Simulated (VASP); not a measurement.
# TaBe2 (Fd-3m) in VASP: single point with PBEsol

Aim: the single point of TaBe2 with PBEsol.

Everything below comes from runs of VASP 6.6.1. Logs are shortened: lines on timing, memory, paths and dates and some standing lists are left out, and cuts for length are marked.

**1. The cell of the first run**

Symmetry: Fd-3m, No. 227, cubic system. The conventional cell has a = 6.471 Å, b = 6.471 Å, c = 6.471 Å, α = 90.00°, β = 90.00°, γ = 90.00°. Ta (site symmetry -43m) has 12 Be at 2.68 Å and 4 Ta at 2.80 Å within 3.5 Å. Be (site symmetry -3m) has 6 Be at 2.29 Å and 6 Ta at 2.68 Å within 3.0 Å.

**2. Single point, PBEsol**

INCAR

```
SYSTEM = TaBe2
ALGO     = Normal         ! electronic algorithm
EDIFF    = 1E-6           ! SCF threshold, eV
ENCUT    = 600            ! plane-wave cutoff, eV
GGA      = PS             ! functional
GGA_COMPAT= .FALSE.      
ISIF     = 2              ! what is computed and relaxed
ISMEAR   = 1              ! smearing method
LASPH    = .TRUE.         ! aspherical terms in the spheres
LCHARG   = .TRUE.         ! write CHGCAR
LELF     = .TRUE.         ! ELF
LREAL    = .FALSE.        ! projectors in reciprocal space
LVHAR    = .TRUE.       
LWAVE    = .FALSE.        ! write WAVECAR
NBANDS   = 24             ! bands
NELM     = 120            ! most SCF steps
PREC     = Accurate       ! precision mode
SIGMA    = 0.1            ! smearing width, eV
```

KPOINTS

```
k-points
0
G
  7 7 7
  0 0 0
```

POSCAR

```
TaBe2
1.0
    0.0000000000      3.2356728645      3.2356728645
    3.2356728645      0.0000000000      3.2356728645
    3.2356728645      3.2356728645      0.0000000000
Ta Be
2 4
Direct
    0.7500000000      0.7500000000      0.7500000000
    0.5000000000      0.5000000000      0.5000000000
    0.1250000000      0.6250000000      0.1250000000
    0.1250000000      0.1250000000      0.6250000000
    0.6250000000      0.1250000000      0.1250000000
    0.1250000000      0.1250000000      0.1250000000
```

Potentials or basis: VASP PAW PBE potentials, release 64 (Ta_pv, Be).

Command:

```bash
cat potpaw_PBE.64/Ta_pv/POTCAR potpaw_PBE.64/Be/POTCAR > POTCAR
mpirun -np 1 vasp_std > vasp.out
```

OUTCAR:

```text
SYSTEM = TaBe2
   EDIFF = 1E-6
   ENCUT = 600
   GGA = PS
   ISIF = 2
   ISMEAR = 1
   LASPH = .TRUE.
   LREAL = .FALSE.
   NELM = 120
   PREC = Accurate

 ion  position               nearest neighbor table
   1  0.750  0.750  0.750-   3 2.68   4 2.68   5 2.68   3 2.68   5 2.68   6 2.68   4 2.68   5 2.68
                             6 2.68   3 2.68   4 2.68   6 2.68   2 2.80   2 2.80   2 2.80   2 2.80
   2  0.500  0.500  0.500-   3 2.68   4 2.68   6 2.68   4 2.68   5 2.68   6 2.68   3 2.68   5 2.68
                             6 2.68   3 2.68   4 2.68   5 2.68   1 2.80   1 2.80   1 2.80   1 2.80
   3  0.125  0.625  0.125-   6 2.29   4 2.29   4 2.29   5 2.29   6 2.29   5 2.29   1 2.68   1 2.68
                             2 2.68   1 2.68   2 2.68   2 2.68
   4  0.125  0.125  0.625-   6 2.29   3 2.29   5 2.29   6 2.29   3 2.29   5 2.29   1 2.68   2 2.68
                             2 2.68   1 2.68   2 2.68   1 2.68
   5  0.625  0.125  0.125-   6 2.29   4 2.29   3 2.29   3 2.29   4 2.29   6 2.29   1 2.68   2 2.68
                             1 2.68   2 2.68   1 2.68   2 2.68
   6  0.125  0.125  0.125-   3 2.29   4 2.29   5 2.29   4 2.29   3 2.29   5 2.29   2 2.68   1 2.68
                             2 2.68   1 2.68   2 2.68   1 2.68

  LATTYP: Found a face centered cubic cell.
 ALAT       =     6.4713457290

  Lattice vectors:

 A1 = (   0.0000000000,   3.2356728645,   3.2356728645)
 A2 = (   3.2356728645,   0.0000000000,   3.2356728645)
 A3 = (   3.2356728645,   3.2356728645,   0.0000000000)

Analysis of symmetry for initial positions (statically):
=====================================================================
 Subroutine PRICEL returns:
 Original cell was already a primitive cell.

 Routine SETGRP: Setting up the symmetry group for a
 face centered cubic supercell.

 Subroutine GETGRP returns: Found 48 space group operations
 (whereof 24 operations were pure point group operations)
 out of a pool of 48 trial point group operations.

The static configuration has the point symmetry T_d .
 The point group associated with its full space group is O_h .

Analysis of symmetry for dynamics (positions and initial velocities):
=====================================================================
 Subroutine PRICEL returns:
 Original cell was already a primitive cell.

 Routine SETGRP: Setting up the symmetry group for a
 face centered cubic supercell.

 Subroutine GETGRP returns: Found 48 space group operations
 (whereof 24 operations were pure point group operations)
 out of a pool of 48 trial point group operations.

The dynamic configuration has the point symmetry T_d .
 The point group associated with its full space group is O_h .

 Subroutine INISYM returns: Found 48 space group operations
 (whereof 24 operations are pure point group operations),
 and found     1 'primitive' translations

----------------------------------------------------------------------------------------

                                     Primitive cell

  volume of cell :      67.7523

  direct lattice vectors                    reciprocal lattice vectors
     0.000000000  3.235672865  3.235672865    -0.154527364  0.154527364  0.154527364
     3.235672865  0.000000000  3.235672865     0.154527364 -0.154527364  0.154527364
     3.235672865  3.235672865  0.000000000     0.154527364  0.154527364 -0.154527364

  length of vectors
     4.575932448  4.575932448  4.575932448     0.267649246  0.267649246  0.267649246

  position of ions in fractional coordinates (direct lattice)
     0.750000000  0.750000000  0.750000000
     0.500000000  0.500000000  0.500000000
     0.125000000  0.625000000  0.125000000
     0.125000000  0.125000000  0.625000000
     0.625000000  0.125000000  0.125000000
     0.125000000  0.125000000  0.125000000

  ion indices of the primitive-cell ions
   primitive index   ion index
                 1           1
                 2           2
                 3           3
                 4           4
                 5           5
                 6           6

----------------------------------------------------------------------------------------

 KPOINTS: k-points

Automatic generation of k-mesh.
 Grid dimensions read from file:
 generate k-points for:    7    7    7

 Generating k-lattice:

  Cartesian coordinates                     Fractional coordinates (reciprocal lattice)
    -0.022075338  0.022075338  0.022075338     0.142857143  0.000000000  0.000000000
     0.022075338 -0.022075338  0.022075338     0.000000000  0.142857143  0.000000000
     0.022075338  0.022075338 -0.022075338     0.000000000  0.000000000  0.142857143

  Length of vectors
     0.038235607  0.038235607  0.038235607

  Shift w.r.t. Gamma in fractional coordinates (k-lattice)
     0.000000000  0.000000000  0.000000000

 Subroutine IBZKPT returns following result:
 ===========================================

 Found     20 irreducible k-points:

 Following reciprocal coordinates:
            Coordinates               Weight
  0.000000  0.000000  0.000000      1.000000
  0.142857  0.000000  0.000000      8.000000
  0.285714  0.000000  0.000000      8.000000
  0.428571  0.000000  0.000000      8.000000
  0.142857  0.142857  0.000000      6.000000
  0.285714  0.142857  0.000000     24.000000
[... 12 lines left out ...]
 -0.428571  0.428571  0.142857     24.000000
 -0.285714  0.428571  0.142857     24.000000
   k-points           NKPTS =     20   k-points in BZ     NKDIM =     20   number of bands    NBANDS=     24
   number of dos      NEDOS =    301   number of ions     NIONS =      6
   total plane-waves  NPLWV =  64000
   dimension x,y,z NGX =    40 NGY =   40 NGZ =   40
   dimension x,y,z NGXF=    80 NGYF=   80 NGZF=   80
   ions per type =               2   4
   NGX,Y,Z   is equivalent  to a cutoff of  14.53, 14.53, 14.53 a.u.
   NGXF,Y,Z  is equivalent  to a cutoff of  29.06, 29.06, 29.06 a.u.
 SYSTEM =  TaBe2
   PREC   = accura    normal or accurate (medium, high low for compatibility)
   ISTART =      0    job   : 0-new  1-cont  2-samecut
   ICHARG =      2    charge: 1-file 2-atom 10-const
   ISPIN  =      1    spin polarized calculation?
   LNONCOLLINEAR =      F non collinear calculations
   LSORBIT =      F    spin-orbit coupling
   LASPH  =      T    aspherical Exc in radial PAW
   ENCUT  =  600.0 eV  44.10 Ry    6.64 a.u.   9.14  9.14  9.14*2*pi/ulx,y,z
   NELM   =    120;   NELMIN=  2; NELMDL= -5     # of ELM steps
   EDIFF  = 0.1E-05   stopping-criterion for ELM
   LREAL  =      F    real-space projection
   EDIFFG = 0.1E-04   stopping-criterion for IOM
   NSW    =      0    number of steps for IOM
   IBRION =     -1    ionic relax: 0-MD 1-quasi-New 2-CG
   NFREE  =      0    steps in history (QN), initial steepest desc. (CG)
   ISIF   =      2    stress and relaxation
   ISYM   =      2    0-nonsym 1-usesym 2-fastsym
   POTIM  = 0.5000    time-step for ionic-motion
   TEBEG  =    0.0;   TEEND  =   0.0 temperature during run
   PSTRESS=    0.0 pullay stress
   NELECT =      30.0000    total number of electrons
   NUPDOWN=      -1.0000    fix difference up-down
   EMIN   =  10.00;   EMAX   =-10.00  energy-range for DOS
   EFERMI =   0.00;   METHOD = LEGACY
   ISMEAR =     1;   SIGMA  =   0.10  broadening in eV -4-tet -1-fermi 0-gaus
   EFERMI_NEDOS =   21; number of points for ismear=-14 and -15
   IALGO  =     38    algorithm
   IMIX   =      4    mixing-type and parameters
     AMIX     =   0.40;   BMIX     =  1.00
     AMIX_MAG =   1.60;   BMIX_MAG =  1.00
  volume/ion in A,a.u.               =      11.29        76.20
  Fermi-wavevector in a.u.,A,eV,Ry     =   1.247788  2.357977 21.183914  1.556974
  Thomas-Fermi vector in A             =   2.381904
   LORBIT       =      0    0 simple, 1 ext, 2 COOP (PROOUT), +10 PAW based schemes
   GGA     = PS    functional components
   LHFCALC =     F    Hartree Fock is set to
   AEXX    =    0.0000 exact exchange contribution
   IVDW    =     0    specifies the selected vdW correction
   LEPSILON=     F    determine dielectric tensor
   LRPA    =     F    only Hartree local field effects (RPA)
 non-spin polarized calculation
 Methfessel and Paxton  Order N= 1 SIGMA  =   0.10
  energy-cutoff  :      600.00
  volume of cell :       67.75
 maximum number of plane-waves:      2281
 NGX is ok and might be reduce to    40
   NGX = 19   NGY = 19   NGZ = 19

 number of electron      30.0000003 magnetization

 Free energy of the ion-electron system (eV)
  ---------------------------------------------------
  ext. energy  EPLUGINS =         0.00000000
  ---------------------------------------------------
  free energy    TOTEN  =       -42.22537976 eV

  energy without entropy =      -42.22753873  energy(sigma->0) =      -42.22609942

 E-fermi :   5.4829     XC(G=0): -11.7289

 val. band max:        5.3893180362   @ k =  -0.4286   0.4286   0.0000
 cond. band min:       5.4940923143   @ k =  -0.4286   0.4286   0.0000
 fundamental gap:      0.1047742781
 Fermi energy:         5.4828691632

 k-point     1 :       0.0000    0.0000    0.0000
  band No.  band energies     occupation
      1     -28.1564      2.00000
      2     -28.1564      2.00000
      3     -28.1564      2.00000
      4     -27.6664      2.00000
      5     -27.6664      2.00000
      6     -27.6664      2.00000
[... 16 lines left out ...]
     23      13.8469      0.00000
     24      13.8491      0.00000

 k-point     2 :       0.1429    0.0000    0.0000
  band No.  band energies     occupation
      1     -28.1685      2.00000
      2     -28.1685      2.00000
      3     -28.1568      2.00000
      4     -27.6686      2.00000
      5     -27.6541      2.00000
      6     -27.6541      2.00000
[... 16 lines left out ...]
     23      12.6458      0.00000
     24      12.6458      0.00000
[... 457 lines left out ...]
     23      13.1108      0.00000
     24      13.6158      0.00000

 k-point    20 :      -0.2857    0.4286    0.1429
  band No.  band energies     occupation
      1     -28.2814      2.00000
      2     -28.2608      2.00000
      3     -27.9721      2.00000
      4     -27.8649      2.00000
      5     -27.5611      2.00000
      6     -27.5429      2.00000
[... 16 lines left out ...]
     23      13.3012      0.00000
     24      13.4675      0.00000

------------------------ aborting loop because EDIFF is reached ----------------------------------------

  FORCE on cell =-STRESS in cart. coord.  units (eV):
  Direction    XX          YY          ZZ          XY          YZ          ZX
  --------------------------------------------------------------------------------------
  -------------------------------------------------------------------------------------
  Total        0.1143452      0.1143452      0.1143452      0.0000000      0.0000000     -0.0000000
  in kB        2.7039884      2.7039884      2.7039884      0.0000000      0.0000000     -0.0000000
  external PRESSURE =       2.7039884 kB  Pullay stress =       0.0000000 kB

 VOLUME and BASIS-vectors are now :
 -----------------------------------------------------------------------------
  energy-cutoff  :      600.00
  volume of cell :       67.75
      direct lattice vectors                 reciprocal lattice vectors
     0.000000000  3.235672865  3.235672865    -0.154527364  0.154527364  0.154527364
     3.235672865  0.000000000  3.235672865     0.154527364 -0.154527364  0.154527364
     3.235672865  3.235672865  0.000000000     0.154527364  0.154527364 -0.154527364

 POSITION                                       TOTAL-FORCE (eV/Angst)
 -----------------------------------------------------------------------------------
      4.85351      4.85351      4.85351        -0.000000      0.000000     -0.000000
      3.23567      3.23567      3.23567         0.000000     -0.000000      0.000000
      2.42675      0.80892      2.42675        -0.000000     -0.000000     -0.000000
      2.42675      2.42675      0.80892        -0.000000     -0.000000     -0.000000
      0.80892      2.42675      2.42675        -0.000000     -0.000000     -0.000000
      0.80892      0.80892      0.80892        -0.000000     -0.000000     -0.000000
 -----------------------------------------------------------------------------------
    total drift:                               -0.000000     -0.000000      0.000000

  FREE ENERGIE OF THE ION-ELECTRON SYSTEM (eV)
  ---------------------------------------------------
  free  energy   TOTEN  =       -42.2253797637 eV

  energy  without entropy=      -42.2275387304  energy(sigma->0) =      -42.22609942
```

It took 38 s on 1 thread of Intel Xeon (Emerald Rapids), shared host; peak memory 0.25 GiB.

What came out:

* Free energy: -42.2254 eV
* Pressure: 0.3 GPa
* Band gap on the k mesh: zero (bands 15 and 16 overlap by 1.35 eV)

Caveat: the PAW data sets were made with another functional, which shifts forces and pressure a little; spin-orbit coupling is left out, which moves the levels of the heavy elements.

The gap in the log of VASP goes by the Fermi energy; the results here count the filled bands.